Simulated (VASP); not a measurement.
# TlGe (F-43m) in VASP: a series of runs

Runs on TlGe. Level: PBEsol. Tasks: single point.

Everything below comes from runs of VASP 6.6.1. Logs are shortened: lines on timing, memory, paths and dates and some standing lists are left out, and cuts for length are marked.

## Step 1: The cell of the first run

Symmetry: F-43m, No. 216, cubic system. The conventional cell has a = 6.317 Å, b = 6.317 Å, c = 6.317 Å, α = 90.00°, β = 90.00°, γ = 90.00°. Within 3.6 Å of Tl (site symmetry -43m) lie 4 Ge at 2.74 Å. Within 3.6 Å of Ge (site symmetry -43m) lie 4 Tl at 2.74 Å.

## Step 2: Single point, PBEsol (Ga replaced by Tl, lengths x 1.057, strained)

INCAR reads:

```
PREC = Accurate
ENCUT = 500
EDIFF = 1E-6
ISMEAR = 0
SIGMA = 0.1
LREAL = F
LASPH = T
NELM = 120
ALGO = Normal
ISIF = 2
LWAVE = F
LCHARG = T
GGA = PS
LELF = T
LVHAR = T
NBANDS = 20
GGA_COMPAT = F
```

KPOINTS reads:

```
regular mesh
0
Gamma
  12 12 12
```

POSCAR reads:

```
TlGe
1.0
    0.0000000000      3.1586614556      3.1586614556
    3.1586614556      0.0000000000      3.1586614556
    3.1586614556      3.1586614556      0.0000000000
Tl Ge
1 1
Direct
    0.7500000000      0.7500000000      0.7500000000
    0.0000000000      0.0000000000      0.0000000000
```

Potentials or basis: VASP PAW PBE potentials, release 64 (Tl_d, Ge_d).

Run with:

```
$ cat potpaw_PBE.64/Tl_d/POTCAR potpaw_PBE.64/Ge_d/POTCAR > POTCAR
$ mpirun -np 1 vasp_std > vasp.out
```

OUTCAR:

```text
PREC = Accurate
   ENCUT = 500
   EDIFF = 1E-6
   ISMEAR = 0
   LREAL = F
   LASPH = T
   NELM = 120
   ISIF = 2
   GGA = PS

 ion  position               nearest neighbor table
   1  0.750  0.750  0.750-   2 2.74   2 2.74   2 2.74   2 2.74
   2  0.000  0.000  0.000-   1 2.74   1 2.74   1 2.74   1 2.74

  LATTYP: Found a face centered cubic cell.
 ALAT       =     6.3173229112

  Lattice vectors:

 A1 = (   0.0000000000,   3.1586614556,   3.1586614556)
 A2 = (   3.1586614556,   0.0000000000,   3.1586614556)
 A3 = (   3.1586614556,   3.1586614556,   0.0000000000)

Analysis of symmetry for initial positions (statically):
=====================================================================
 Subroutine PRICEL returns:
 Original cell was already a primitive cell.

 Routine SETGRP: Setting up the symmetry group for a
 face centered cubic supercell.

 Subroutine GETGRP returns: Found 24 space group operations
 (whereof 24 operations were pure point group operations)
 out of a pool of 48 trial point group operations.

The static configuration has the point symmetry T_d .

Analysis of symmetry for dynamics (positions and initial velocities):
=====================================================================
 Subroutine PRICEL returns:
 Original cell was already a primitive cell.

 Routine SETGRP: Setting up the symmetry group for a
 face centered cubic supercell.

 Subroutine GETGRP returns: Found 24 space group operations
 (whereof 24 operations were pure point group operations)
 out of a pool of 48 trial point group operations.

The dynamic configuration has the point symmetry T_d .

 Subroutine INISYM returns: Found 24 space group operations
 (whereof 24 operations are pure point group operations),
 and found     1 'primitive' translations

----------------------------------------------------------------------------------------

                                     Primitive cell

  volume of cell :      63.0288

  direct lattice vectors                    reciprocal lattice vectors
     0.000000000  3.158661456  3.158661456    -0.158294900  0.158294900  0.158294900
     3.158661456  0.000000000  3.158661456     0.158294900 -0.158294900  0.158294900
     3.158661456  3.158661456  0.000000000     0.158294900  0.158294900 -0.158294900

  length of vectors
     4.467021869  4.467021869  4.467021869     0.274174810  0.274174810  0.274174810

  position of ions in fractional coordinates (direct lattice)
     0.750000000  0.750000000  0.750000000
     0.000000000  0.000000000  0.000000000

  ion indices of the primitive-cell ions
   primitive index   ion index
                 1           1
                 2           2

----------------------------------------------------------------------------------------

 KPOINTS: regular mesh

Automatic generation of k-mesh.
 Grid dimensions read from file:
 generate k-points for:   12   12   12

 Generating k-lattice:

  Cartesian coordinates                     Fractional coordinates (reciprocal lattice)
    -0.013191242  0.013191242  0.013191242     0.083333333  0.000000000  0.000000000
     0.013191242 -0.013191242  0.013191242     0.000000000  0.083333333  0.000000000
     0.013191242  0.013191242 -0.013191242     0.000000000  0.000000000  0.083333333

  Length of vectors
     0.022847901  0.022847901  0.022847901

  Shift w.r.t. Gamma in fractional coordinates (k-lattice)
     0.000000000  0.000000000  0.000000000

 Subroutine IBZKPT returns following result:
 ===========================================

 Found     72 irreducible k-points:

 Following reciprocal coordinates:
            Coordinates               Weight
  0.000000  0.000000  0.000000      1.000000
  0.083333  0.000000  0.000000      8.000000
  0.166667  0.000000  0.000000      8.000000
  0.250000  0.000000  0.000000      8.000000
  0.333333  0.000000  0.000000      8.000000
  0.416667  0.000000  0.000000      8.000000
[... 16 lines left out ...]
  0.500000  0.166667  0.000000     24.000000
 -0.416667  0.166667  0.000000     24.000000
 [... further k-points ...]
   k-points           NKPTS =     72   k-points in BZ     NKDIM =     72   number of bands    NBANDS=     20
   number of dos      NEDOS =    301   number of ions     NIONS =      2
   total plane-waves  NPLWV =  46656
   dimension x,y,z NGX =    36 NGY =   36 NGZ =   36
   dimension x,y,z NGXF=    72 NGYF=   72 NGZF=   72
   ions per type =               1   1
   NGX,Y,Z   is equivalent  to a cutoff of  13.40, 13.40, 13.40 a.u.
   NGXF,Y,Z  is equivalent  to a cutoff of  26.80, 26.80, 26.80 a.u.
 SYSTEM =  unknown system
   PREC   = accura    normal or accurate (medium, high low for compatibility)
   ISTART =      0    job   : 0-new  1-cont  2-samecut
   ICHARG =      2    charge: 1-file 2-atom 10-const
   ISPIN  =      1    spin polarized calculation?
   LNONCOLLINEAR =      F non collinear calculations
   LSORBIT =      F    spin-orbit coupling
   LASPH  =      T    aspherical Exc in radial PAW
   ENCUT  =  500.0 eV  36.75 Ry    6.06 a.u.   8.14  8.14  8.14*2*pi/ulx,y,z
   NELM   =    120;   NELMIN=  2; NELMDL= -5     # of ELM steps
   EDIFF  = 0.1E-05   stopping-criterion for ELM
   LREAL  =      F    real-space projection
   EDIFFG = 0.1E-04   stopping-criterion for IOM
   NSW    =      0    number of steps for IOM
   IBRION =     -1    ionic relax: 0-MD 1-quasi-New 2-CG
   NFREE  =      0    steps in history (QN), initial steepest desc. (CG)
   ISIF   =      2    stress and relaxation
   ISYM   =      2    0-nonsym 1-usesym 2-fastsym
   POTIM  = 0.5000    time-step for ionic-motion
   TEBEG  =    0.0;   TEEND  =   0.0 temperature during run
   PSTRESS=    0.0 pullay stress
   NELECT =      27.0000    total number of electrons
   NUPDOWN=      -1.0000    fix difference up-down
   EMIN   =  10.00;   EMAX   =-10.00  energy-range for DOS
   EFERMI =   0.00;   METHOD = LEGACY
   ISMEAR =     0;   SIGMA  =   0.10  broadening in eV -4-tet -1-fermi 0-gaus
   EFERMI_NEDOS =   21; number of points for ismear=-14 and -15
   IALGO  =     38    algorithm
   IMIX   =      4    mixing-type and parameters
     AMIX     =   0.40;   BMIX     =  1.00
     AMIX_MAG =   1.60;   BMIX_MAG =  1.00
  volume/ion in A,a.u.               =      31.51       212.67
  Fermi-wavevector in a.u.,A,eV,Ry     =   1.234098  2.332107 20.721646  1.522998
  Thomas-Fermi vector in A             =   2.368802
   LORBIT       =      0    0 simple, 1 ext, 2 COOP (PROOUT), +10 PAW based schemes
   GGA     = PS    functional components
   LHFCALC =     F    Hartree Fock is set to
   AEXX    =    0.0000 exact exchange contribution
   IVDW    =     0    specifies the selected vdW correction
   LEPSILON=     F    determine dielectric tensor
   LRPA    =     F    only Hartree local field effects (RPA)
 non-spin polarized calculation
 Gauss-broadening in eV      SIGMA  =   0.10
  energy-cutoff  :      500.00
  volume of cell :       63.03
 maximum number of plane-waves:      1639
 NGX is ok and might be reduce to    36
   NGX = 17   NGY = 17   NGZ = 17

 number of electron      26.9999994 magnetization

 Free energy of the ion-electron system (eV)
  ---------------------------------------------------
  ext. energy  EPLUGINS =         0.00000000
  ---------------------------------------------------
  free energy    TOTEN  =        -6.60682177 eV

  energy without entropy =       -6.59955557  energy(sigma->0) =       -6.60318867

 E-fermi :   3.2645     XC(G=0):  -9.1497

 val. band max:        3.2366253737   @ k =   0.3333   0.1667   0.0000
 cond. band min:       3.2720599172   @ k =  -0.4167   0.1667   0.0833
 fundamental gap:      0.0354345436
 Fermi energy:         3.2644653771

 k-point     1 :       0.0000    0.0000    0.0000
  band No.  band energies     occupation
      1     -20.9305      2.00000
      2     -20.9305      2.00000
      3     -20.9305      2.00000
      4     -20.9181      2.00000
      5     -20.9181      2.00000
      6      -7.9204      2.00000
[... 12 lines left out ...]
     19       9.5650      0.00000
     20      13.5133      0.00000

 k-point     2 :       0.0833    0.0000    0.0000
  band No.  band energies     occupation
      1     -20.9305      2.00000
      2     -20.9305      2.00000
      3     -20.9305      2.00000
      4     -20.9180      2.00000
      5     -20.9180      2.00000
      6      -7.9418      2.00000
[... 12 lines left out ...]
     19      10.1198      0.00000
     20      12.7849      0.00000

 k-point     3 :       0.1667    0.0000    0.0000
  band No.  band energies     occupation
      1     -20.9307      2.00000
      2     -20.9304      2.00000
      3     -20.9304      2.00000
      4     -20.9179      2.00000
      5     -20.9179      2.00000
      6      -7.9909      2.00000
[... 12 lines left out ...]
     19      11.0491      0.00000
     20      12.3050      0.00000

 k-point     4 :       0.2500    0.0000    0.0000
  band No.  band energies     occupation
      1     -20.9309      2.00000
      2     -20.9302      2.00000
      3     -20.9302      2.00000
      4     -20.9178      2.00000
      5     -20.9178      2.00000
      6      -8.0448      2.00000
[... 12 lines left out ...]
     19      11.1219      0.00000
     20      12.2573      0.00000

 k-point     5 :       0.3333    0.0000    0.0000
  band No.  band energies     occupation
      1     -20.9311      2.00000
      2     -20.9302      2.00000
      3     -20.9302      2.00000
      4     -20.9177      2.00000
      5     -20.9177      2.00000
      6      -8.0898      2.00000
[... 12 lines left out ...]
     19      10.9068      0.00000
     20      12.6939      0.00000
[... 353 lines left out ...]
      6      -8.0931      2.00000
[... 12 lines left out ...]
     19      11.5902      0.00000
     20      12.8877      0.00000

 k-point    22 :       0.4167    0.1667    0.0000
  band No.  band energies     occupation
      1     -20.9313      2.00000
      2     -20.9301      2.00000
      3     -20.9299      2.00000
      4     -20.9179      2.00000
      5     -20.9173      2.00000
      6      -8.1196      2.00000
[... 12 lines left out ...]
     19      12.2390      0.00000
     20      13.1930      0.00000

 k-point    23 :       0.5000    0.1667    0.0000
  band No.  band energies     occupation
      1     -20.9312      2.00000
      2     -20.9302      2.00000
      3     -20.9299      2.00000
      4     -20.9177      2.00000
      5     -20.9173      2.00000
      6      -8.1338      2.00000
[... 12 lines left out ...]
     19      12.2962      0.00000
     20      13.4407      0.00000

 k-point    24 :      -0.4167    0.1667    0.0000
  band No.  band energies     occupation
      1     -20.9311      2.00000
      2     -20.9303      2.00000
      3     -20.9299      2.00000
      4     -20.9176      2.00000
      5     -20.9174      2.00000
      6      -8.1338      2.00000
[... 12 lines left out ...]
     19      12.1798      0.00000
     20      13.1193      0.00000

 [... further k-points ...]

------------------------ aborting loop because EDIFF is reached ----------------------------------------

  FORCE on cell =-STRESS in cart. coord.  units (eV):
  Direction    XX          YY          ZZ          XY          YZ          ZX
  --------------------------------------------------------------------------------------
  -------------------------------------------------------------------------------------
  Total       -0.5140503     -0.5140503     -0.5140503      0.0000000      0.0000000     -0.0000000
  in kB      -13.0670311    -13.0670311    -13.0670311      0.0000000      0.0000000     -0.0000000
  external PRESSURE =     -13.0670311 kB  Pullay stress =       0.0000000 kB

 VOLUME and BASIS-vectors are now :
 -----------------------------------------------------------------------------
  energy-cutoff  :      500.00
  volume of cell :       63.03
      direct lattice vectors                 reciprocal lattice vectors
     0.000000000  3.158661456  3.158661456    -0.158294900  0.158294900  0.158294900
     3.158661456  0.000000000  3.158661456     0.158294900 -0.158294900  0.158294900
     3.158661456  3.158661456  0.000000000     0.158294900  0.158294900 -0.158294900

 POSITION                                       TOTAL-FORCE (eV/Angst)
 -----------------------------------------------------------------------------------
      4.73799      4.73799      4.73799         0.000000     -0.000000      0.000000
      0.00000      0.00000      0.00000        -0.000000      0.000000     -0.000000
 -----------------------------------------------------------------------------------
    total drift:                               -0.000000     -0.000000     -0.000000

  FREE ENERGIE OF THE ION-ELECTRON SYSTEM (eV)
  ---------------------------------------------------
  free  energy   TOTEN  =        -6.6068217747 eV

  energy  without entropy=       -6.5995555668  energy(sigma->0) =       -6.60318867
```

Wall time 2.2 min (1 thread of Intel Xeon 8481C, shared host); peak memory 0.25 GiB.

Results:

```yaml
Free_energy: -6.6068 eV
Pressure: -1.3 GPa
Band_gap_on_the_k_mesh: zero (an odd number of electrons rules out a gap without spin polarisation)
```

Caveat: the cell differs from its parent crystal (Ga replaced by Tl, lengths x 1.057, strained); the PAW data sets were made with another functional, which shifts forces and pressure a little; spin-orbit coupling is left out, which moves the levels of the heavy elements; an odd number of electrons without spin polarisation forces a metal; a magnetic or distorted state may lie lower.

## Step 3: Single point, PBEsol (Ga replaced by Tl, lengths x 1.057, strained)

INCAR reads:

```
PREC = Accurate
ENCUT = 500
EDIFF = 1E-6
ISMEAR = 0
SIGMA = 0.1
LREAL = False
LASPH = True
NELM = 120
ALGO = Normal
ISIF = 2
LWAVE = False
LCHARG = False
GGA = PS
NBANDS = 20
GGA_COMPAT = False
```

KPOINTS reads:

```
Automatic mesh
0
Gamma
  6 6 6
```

POSCAR reads:

```
TlGe
1.0
    0.0000000000      2.9485945407      2.9485945407
    2.9485945407      0.0000000000      2.9485945407
    2.9485945407      2.9485945407      0.0000000000
Tl Ge
1 1
Direct
    0.7500000000      0.7500000000      0.7500000000
    0.0000000000      0.0000000000      0.0000000000
```

Potentials or basis: VASP PAW PBE potentials, release 64 (Tl_d, Ge_d).

Run with:

```
$ cat potpaw_PBE.64/Tl_d/POTCAR potpaw_PBE.64/Ge_d/POTCAR > POTCAR
$ mpirun -np 1 vasp_std > vasp.out
```

It took 16 s on 1 thread of Intel Xeon 8481C, shared host; peak memory 0.17 GiB.

The run converged. Its results:

| Item | Value |
| --- | --- |
| Free energy | -6.3990 eV |
| Pressure | 9.7 GPa |
| Band gap on the k mesh | zero (an odd number of electrons rules out a gap without spin polarisation) |

Levels at points of the mesh, in eV from the Fermi level:
```
           k point  band 10  band 11  band 12  band 13  band 14  band 15  band 16  band 17
(0.00, 0.00, 0.00)   -11.24   -11.24     1.28     2.22     2.22     2.22     4.71     4.71
(0.50, 0.00, 0.00)   -11.21    -8.67    -5.92     0.53     0.53     1.86     5.87     5.87
(0.50, 0.50, 0.00)   -11.18    -7.29    -6.65    -1.39    -1.39     2.58     2.64    11.10
```

Caveat: the cell differs from its parent crystal (Ga replaced by Tl, lengths x 1.057, strained); the cell stands under pressure; the PAW data sets were made with another functional, which shifts forces and pressure a little; spin-orbit coupling is left out, which moves the levels of the heavy elements; an odd number of electrons without spin polarisation forces a metal; a magnetic or distorted state may lie lower.

The gap in the log of VASP goes by the Fermi energy; the results here count the filled bands.